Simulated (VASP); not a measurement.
# GdO2 (P4/nmm) in VASP: single point with PBEsol+U

Aim: the single point of GdO2 with PBEsol+U.

Everything below comes from runs of VASP 6.6.1. Logs are shortened: lines on timing, memory, paths and dates and some standing lists are left out, and cuts for length are marked.

## (1) The cell of the first run

The structure is tetragonal, space group P4/nmm (No. 129). Conventional cell: a = 3.373 Å, b = 3.373 Å, c = 6.465 Å, α = 90.00°, β = 90.00°, γ = 90.00°. Within 3.1 Å of Gd (site symmetry 4mm) lie 9 O at 2.38 to 2.47 Å. O (site symmetry -4m2) has 8 O at 2.39 to 2.90 Å and 4 Gd at 2.42 Å within 3.2 Å. Within 3.1 Å of O (site symmetry 4mm) lie 5 Gd at 2.38 to 2.47 Å and 8 O at 2.90 to 2.96 Å.

## (2) Single point, PBEsol+U, collinear spin, antiferromagnetic start

INCAR reads:

```
SYSTEM = GdO2
PREC = Accurate
ENCUT = 520
EDIFF = 1E-6
ISMEAR = -1
SIGMA = 0.1
LREAL = .False.
LASPH = .True.
NELM = 150
ALGO = Normal
ISIF = 2
LWAVE = .False.
LCHARG = .True.
ISPIN = 2
MAGMOM = 7 -7 0 0 0 0
LORBIT = 11
LMAXMIX = 6
LDAU = .True.
LDAUTYPE = 2
LDAUL = 3 -1
LDAUU = 4.8 0
LDAUJ = 0 0
LDAUPRINT = 1
GGA = PS
LELF = .True.
LVHAR = .True.
NBANDS = 43
```

KPOINTS reads:

```
Automatic mesh
0
Gamma
  8 8 4
  0 0 0
```

POSCAR reads:

```
GdO2
1.0
    3.3733800000      0.0000000000      0.0000000000
    0.0000000000      3.3733800000      0.0000000000
    0.0000000000      0.0000000000      6.4654440000
Gd O
2 4
Direct
    0.0000000000      0.5000000000      0.7321130000
    0.5000000000      0.0000000000      0.2678870000
    0.0000000000      0.0000000000      0.0000000000
    0.5000000000      0.5000000000      0.0000000000
    0.5000000000      0.0000000000      0.6354200000
    0.0000000000      0.5000000000      0.3645800000
```

Potentials or basis: VASP PAW PBE potentials, release 64 (Gd, O).

The run is started by

```
$ cat potpaw_PBE.64/Gd/POTCAR potpaw_PBE.64/O/POTCAR > POTCAR
$ mpirun -np 1 vasp_std > vasp.out
```

OUTCAR:

```text
SYSTEM = GdO2
   PREC = Accurate
   ENCUT = 520
   EDIFF = 1E-6
   ISMEAR = -1
   LREAL = .False.
   LASPH = .True.
   NELM = 150
   ISIF = 2
   ISPIN = 2
   LORBIT = 11
   GGA = PS

 ion  position               nearest neighbor table
   1  0.000  0.500  0.732-   6 2.38   4 2.42   3 2.42   3 2.42   4 2.42   5 2.47   5 2.47   5 2.47
                             5 2.47
   2  0.500  0.000  0.268-   5 2.38   4 2.42   3 2.42   4 2.42   3 2.42   6 2.47   6 2.47   6 2.47
                             6 2.47
   3  0.000  0.000  0.000-   1 2.42   2 2.42   1 2.42   2 2.42
   4  0.500  0.500  0.000-   1 2.42   2 2.42   2 2.42   1 2.42
   5  0.500  0.000  0.635-   2 2.38   1 2.47   1 2.47   1 2.47   1 2.47
   6  0.000  0.500  0.365-   1 2.38   2 2.47   2 2.47   2 2.47   2 2.47

  LATTYP: Found a simple tetragonal cell.
 ALAT       =     3.3733800000
 C/A-ratio  =     1.9166070825

  Lattice vectors:

 A1 = (   3.3733800000,   0.0000000000,   0.0000000000)
 A2 = (   0.0000000000,   3.3733800000,   0.0000000000)
 A3 = (   0.0000000000,   0.0000000000,   6.4654440000)

Analysis of symmetry for initial positions (statically):
=====================================================================
 Subroutine PRICEL returns:
 Original cell was already a primitive cell.

 Routine SETGRP: Setting up the symmetry group for a
 simple tetragonal supercell.

 Subroutine GETGRP returns: Found 16 space group operations
 (whereof  8 operations were pure point group operations)
 out of a pool of 16 trial point group operations.

The static configuration has the point symmetry D_2d.
 The point group associated with its full space group is D_4h.

Analysis of symmetry for dynamics (positions and initial velocities):
=====================================================================
 Subroutine PRICEL returns:
 Original cell was already a primitive cell.

 Routine SETGRP: Setting up the symmetry group for a
 simple tetragonal supercell.

 Subroutine GETGRP returns: Found 16 space group operations
 (whereof  8 operations were pure point group operations)
 out of a pool of 16 trial point group operations.

The dynamic configuration has the point symmetry D_2d.
 The point group associated with its full space group is D_4h.

Analysis of structural, dynamic, and magnetic symmetry:
=====================================================================
 Subroutine PRICEL returns:
 Original cell was already a primitive cell.

 Routine SETGRP: Setting up the symmetry group for a
 simple tetragonal supercell.

 Subroutine GETGRP returns: Found 16 space group operations
 (whereof  8 operations were pure point group operations)
 out of a pool of 16 trial point group operations.

[... 200 lines left out ...]
  0.0074 -0.0000 -0.0037 -0.0000  0.0000  0.0000  0.0000
 -0.0000  0.0068  0.0000  0.0000 -0.0000 -0.0000  0.0000
 -0.0037  0.0000  0.0088 -0.0000  0.0000 -0.0000 -0.0000
 -0.0000  0.0000 -0.0000  0.0105  0.0000  0.0000  0.0000
  0.0000 -0.0000  0.0000  0.0000  0.0088 -0.0000  0.0037
  0.0000 -0.0000 -0.0000  0.0000 -0.0000  0.0085  0.0000
  0.0000  0.0000 -0.0000  0.0000  0.0037  0.0000  0.0074

spin component  2

  0.9925  0.0000 -0.0019 -0.0000 -0.0000 -0.0000 -0.0000
  0.0000  0.9931  0.0000 -0.0000  0.0000  0.0000  0.0000
 -0.0019  0.0000  0.9931  0.0000  0.0000  0.0000 -0.0000
 -0.0000 -0.0000  0.0000  0.9938 -0.0000 -0.0000  0.0000
 -0.0000  0.0000  0.0000 -0.0000  0.9931  0.0000  0.0019
 -0.0000  0.0000  0.0000 -0.0000  0.0000  0.9916 -0.0000
 -0.0000  0.0000 -0.0000  0.0000  0.0019 -0.0000  0.9925

 occupancies and eigenvectors

  o =  0.0044  v =  0.7719  0.0000  0.6358  0.0000 -0.0000  0.0000  0.0000  0.0000  0.0000  0.0000  0.0000  0.0000  0.0000  0.0000      0.0000  0.0000  0.0000  0.0000  0.0000  0.0000  0.0000  0.0000  0.0000  0.0000  0.0000  0.0000  0.0000  0.0000
  o =  0.0044  v = -0.0000  0.0000 -0.0000  0.0000 -0.6358 -0.0000  0.7719  0.0000  0.0000  0.0000  0.0000  0.0000  0.0000  0.0000      0.0000  0.0000  0.0000  0.0000  0.0000  0.0000  0.0000  0.0000  0.0000  0.0000  0.0000  0.0000  0.0000  0.0000
  o =  0.0068  v =  0.0000 -1.0000  0.0000 -0.0000 -0.0000 -0.0000 -0.0000  0.0000  0.0000  0.0000  0.0000  0.0000  0.0000  0.0000      0.0000  0.0000  0.0000  0.0000  0.0000  0.0000  0.0000  0.0000  0.0000  0.0000  0.0000  0.0000  0.0000  0.0000
  o =  0.0085  v = -0.0000 -0.0000  0.0000 -0.0000 -0.0000  1.0000 -0.0000  0.0000  0.0000  0.0000  0.0000  0.0000  0.0000  0.0000      0.0000  0.0000  0.0000  0.0000  0.0000  0.0000  0.0000  0.0000  0.0000  0.0000  0.0000  0.0000  0.0000  0.0000
  o =  0.0105  v =  0.0000  0.0000  0.0000 -1.0000  0.0000 -0.0000  0.0000  0.0000  0.0000  0.0000  0.0000  0.0000  0.0000  0.0000      0.0000  0.0000  0.0000  0.0000  0.0000  0.0000  0.0000  0.0000  0.0000  0.0000  0.0000  0.0000  0.0000  0.0000
  o =  0.0118  v =  0.6358  0.0000 -0.7719  0.0000 -0.0000  0.0000 -0.0000  0.0000  0.0000  0.0000  0.0000  0.0000  0.0000  0.0000      0.0000  0.0000  0.0000  0.0000  0.0000  0.0000  0.0000  0.0000  0.0000  0.0000  0.0000  0.0000  0.0000  0.0000
  o =  0.0118  v =  0.0000 -0.0000 -0.0000  0.0000  0.7719  0.0000  0.6358  0.0000  0.0000  0.0000  0.0000  0.0000  0.0000  0.0000      0.0000  0.0000  0.0000  0.0000  0.0000  0.0000  0.0000  0.0000  0.0000  0.0000  0.0000  0.0000  0.0000  0.0000
  o =  0.9909  v =  0.0000  0.0000  0.0000  0.0000  0.0000  0.0000  0.0000  0.0000 -0.0000  0.0000 -0.0000 -0.6425  0.0000  0.7663      0.0000  0.0000  0.0000  0.0000  0.0000  0.0000  0.0000  0.0000  0.0000  0.0000  0.0000  0.0000  0.0000  0.0000
  o =  0.9909  v =  0.0000  0.0000  0.0000  0.0000  0.0000  0.0000  0.0000 -0.7663  0.0000 -0.6425 -0.0000 -0.0000 -0.0000 -0.0000      0.0000  0.0000  0.0000  0.0000  0.0000  0.0000  0.0000  0.0000  0.0000  0.0000  0.0000  0.0000  0.0000  0.0000
  o =  0.9916  v =  0.0000  0.0000  0.0000  0.0000  0.0000  0.0000  0.0000  0.0000 -0.0000  0.0000  0.0000 -0.0000 -1.0000  0.0000      0.0000  0.0000  0.0000  0.0000  0.0000  0.0000  0.0000  0.0000  0.0000  0.0000  0.0000  0.0000  0.0000  0.0000
  o =  0.9931  v =  0.0000  0.0000  0.0000  0.0000  0.0000  0.0000  0.0000  0.0000 -1.0000  0.0000  0.0000 -0.0000  0.0000 -0.0000      0.0000  0.0000  0.0000  0.0000  0.0000  0.0000  0.0000  0.0000  0.0000  0.0000  0.0000  0.0000  0.0000  0.0000
  o =  0.9938  v =  0.0000  0.0000  0.0000  0.0000  0.0000  0.0000  0.0000  0.0000 -0.0000  0.0000 -1.0000  0.0000 -0.0000 -0.0000      0.0000  0.0000  0.0000  0.0000  0.0000  0.0000  0.0000  0.0000  0.0000  0.0000  0.0000  0.0000  0.0000  0.0000
  o =  0.9947  v =  0.0000  0.0000  0.0000  0.0000  0.0000  0.0000  0.0000  0.0000  0.0000  0.0000  0.0000 -0.7663 -0.0000 -0.6425      0.0000  0.0000  0.0000  0.0000  0.0000  0.0000  0.0000  0.0000  0.0000  0.0000  0.0000  0.0000  0.0000  0.0000
  o =  0.9947  v =  0.0000  0.0000  0.0000  0.0000  0.0000  0.0000  0.0000 -0.6425  0.0000  0.7663  0.0000  0.0000  0.0000  0.0000      0.0000  0.0000  0.0000  0.0000  0.0000  0.0000  0.0000  0.0000  0.0000  0.0000  0.0000  0.0000  0.0000  0.0000

 number of electron      59.9999996 magnetization       0.0000000

 Free energy of the ion-electron system (eV)
  ---------------------------------------------------
  ext. energy  EPLUGINS =         0.00000000
  ---------------------------------------------------
  free energy    TOTEN  =       -60.65688287 eV

  energy without entropy =      -60.56225787  energy(sigma->0) =      -60.60957037

 E-fermi :   2.4156     XC(G=0): -12.0786

 val. band max:        2.4080264576   @ k =   0.1250   0.1250   0.2500
 cond. band min:       2.4497146265   @ k =   0.3750   0.1250   0.5000
 fundamental gap:      0.0416881690
 Fermi energy:         2.4155697071

 spin component 1

 k-point     1 :       0.0000    0.0000    0.0000
  band No.  band energies     occupation
      1     -40.0691      1.00000
      2     -36.9701      1.00000
      3     -18.3337      1.00000
      4     -17.2088      1.00000
      5     -17.2088      1.00000
      6     -16.0959      1.00000
[... 2153 lines left out ...]
     41       9.8549      0.00000
     42      10.1009      0.00000

 [... further k-points ...]

 [bands above 42 left out]

------------------------ aborting loop because EDIFF is reached ----------------------------------------

  FORCE on cell =-STRESS in cart. coord.  units (eV):
  Direction    XX          YY          ZZ          XY          YZ          ZX
  --------------------------------------------------------------------------------------
  -------------------------------------------------------------------------------------
  Total       -2.6489709     -2.6489709     -2.0705397      0.0000000      0.0000000      0.0000000
  in kB      -57.6844665    -57.6844665    -45.0884462      0.0000000      0.0000000      0.0000000
  external PRESSURE =     -53.4857931 kB  Pullay stress =       0.0000000 kB

 VOLUME and BASIS-vectors are now :
 -----------------------------------------------------------------------------
  energy-cutoff  :      520.00
  volume of cell :       73.57
      direct lattice vectors                 reciprocal lattice vectors
     3.373380000  0.000000000  0.000000000     0.296438587  0.000000000  0.000000000
     0.000000000  3.373380000  0.000000000     0.000000000  0.296438587  0.000000000
     0.000000000  0.000000000  6.465444000     0.000000000  0.000000000  0.154668419

 POSITION                                       TOTAL-FORCE (eV/Angst)
 -----------------------------------------------------------------------------------
      0.00000      1.68669      4.73344         0.000000      0.000000     -0.077163
      1.68669      0.00000      1.73201         0.000000      0.000000      0.077163
      0.00000      0.00000      0.00000         0.000000      0.000000     -0.000000
      1.68669      1.68669      0.00000        -0.000000      0.000000     -0.000000
      1.68669      0.00000      4.10827         0.000000     -0.000000      0.045494
      0.00000      1.68669      2.35717         0.000000      0.000000     -0.045494
 -----------------------------------------------------------------------------------
    total drift:                                0.000000      0.000000     -0.000000

  FREE ENERGIE OF THE ION-ELECTRON SYSTEM (eV)
  ---------------------------------------------------
  free  energy   TOTEN  =       -60.6568828666 eV

  energy  without entropy=      -60.5622578675  energy(sigma->0) =      -60.60957037

 total charge

# of ion       s       p       d       f       tot
--------------------------------------------------
    1        2.024   5.648   0.466   6.999  15.137
    2        2.024   5.648   0.466   6.999  15.137
    3        1.593   3.249   0.000   0.000   4.842
    4        1.593   3.249   0.000   0.000   4.842
    5        1.554   3.411   0.000   0.000   4.965
    6        1.554   3.411   0.000   0.000   4.965
--------------------------------------------------
tot         10.342  24.615   0.932  13.999  49.888

 magnetization (x)

# of ion       s       p       d       f       tot
--------------------------------------------------
    1       -0.006  -0.078   0.040   6.886   6.842
    2        0.006   0.078  -0.040  -6.886  -6.842
    3        0.000   0.000   0.000   0.000   0.000
    4        0.000   0.000   0.000   0.000   0.000
    5       -0.001  -0.020   0.000   0.000  -0.021
    6        0.001   0.020   0.000   0.000   0.021
--------------------------------------------------
tot          0.000   0.000   0.000   0.000   0.000
```

It took 29 min on 1 thread of AMD EPYC 9R45 (Zen 5), shared host; peak memory 0.34 GiB.

What came out:

```yaml
Free_energy: -60.6569 eV
Pressure: -5.3 GPa
Largest_force: 0.077 eV/Å
Band_gap_on_the_k_mesh: zero (filled and empty bands overlap)
Net_moment: 0.00 μB per cell
Site_moments: Gd +6.84, -6.84; O +0.00, -0.02, +0.02 (each value once) μB
Valence_electrons_inside_the_program's_atomic_spheres: Gd 15.14; O 4.84, 4.96 (each value once)
```

Forces in eV/Å, atoms in the order of the input:
```
Gd   0.000  0.000 -0.077
Gd   0.000  0.000  0.077
O    0.000  0.000  0.000
O    0.000  0.000  0.000
O    0.000  0.000  0.045
O    0.000  0.000 -0.045
```

Levels at points of the mesh, in eV from the Fermi level:
Spin up:
```
           k point  band 27  band 28  band 29  band 30  band 31  band 32  band 33  band 34
(0.00, 0.00, 0.00)    -0.53    -0.53     0.20     0.39     0.39     2.69     4.97     5.61
(0.50, 0.00, 0.00)    -1.56    -1.48    -1.37    -1.01    -0.77     5.44     5.54     5.74
(0.50, 0.50, 0.00)    -1.50    -0.62    -0.62     0.73     0.84     5.52     5.52     5.64
(0.00, 0.00, 0.50)    -0.81    -0.40    -0.40     0.39     0.39     3.50     4.09     5.58
(0.50, 0.00, 0.50)    -1.53    -1.33    -1.33    -0.47    -0.45     5.43     5.71     5.73
(0.50, 0.50, 0.50)    -0.88    -0.61    -0.61     0.73     0.84     5.55     5.55     5.65
```
Spin down:
| k point | band 27 | band 28 | band 29 | band 30 | band 31 | band 32 | band 33 | band 34 |
| --- | --- | --- | --- | --- | --- | --- | --- | --- |
| (0.00, 0.00, 0.00) | -0.53 | -0.53 | 0.20 | 0.39 | 0.39 | 2.69 | 4.97 | 5.61 |
| (0.50, 0.00, 0.00) | -1.56 | -1.48 | -1.37 | -1.01 | -0.77 | 5.44 | 5.54 | 5.74 |
| (0.50, 0.50, 0.00) | -1.50 | -0.62 | -0.62 | 0.73 | 0.84 | 5.52 | 5.52 | 5.64 |
| (0.00, 0.00, 0.50) | -0.81 | -0.40 | -0.40 | 0.39 | 0.39 | 3.50 | 4.09 | 5.58 |
| (0.50, 0.00, 0.50) | -1.53 | -1.33 | -1.33 | -0.47 | -0.45 | 5.43 | 5.71 | 5.73 |
| (0.50, 0.50, 0.50) | -0.88 | -0.61 | -0.61 | 0.73 | 0.84 | 5.55 | 5.55 | 5.65 |

Eigenvalues of the final occupation matrices:
| site | spin | trace | eigenvalues |
| --- | --- | --- | --- |
| site 1 f | 1 | 6.95 | 0.99 0.99 0.99 0.99 0.99 0.99 0.99 |
| site 1 f | 2 | 0.06 | 0.00 0.00 0.01 0.01 0.01 0.01 0.01 |
| site 2 f | 1 | 0.06 | 0.00 0.00 0.01 0.01 0.01 0.01 0.01 |
| site 2 f | 2 | 6.95 | 0.99 0.99 0.99 0.99 0.99 0.99 0.99 |

Caveat: the cell stands under tension; the PAW data sets were made with another functional, which shifts forces and pressure a little; spin-orbit coupling is left out, which moves the levels of the heavy elements. The state reached can hang on the start; a lower one may exist.

The gap in the log of VASP goes by the Fermi energy; the results here count the filled bands.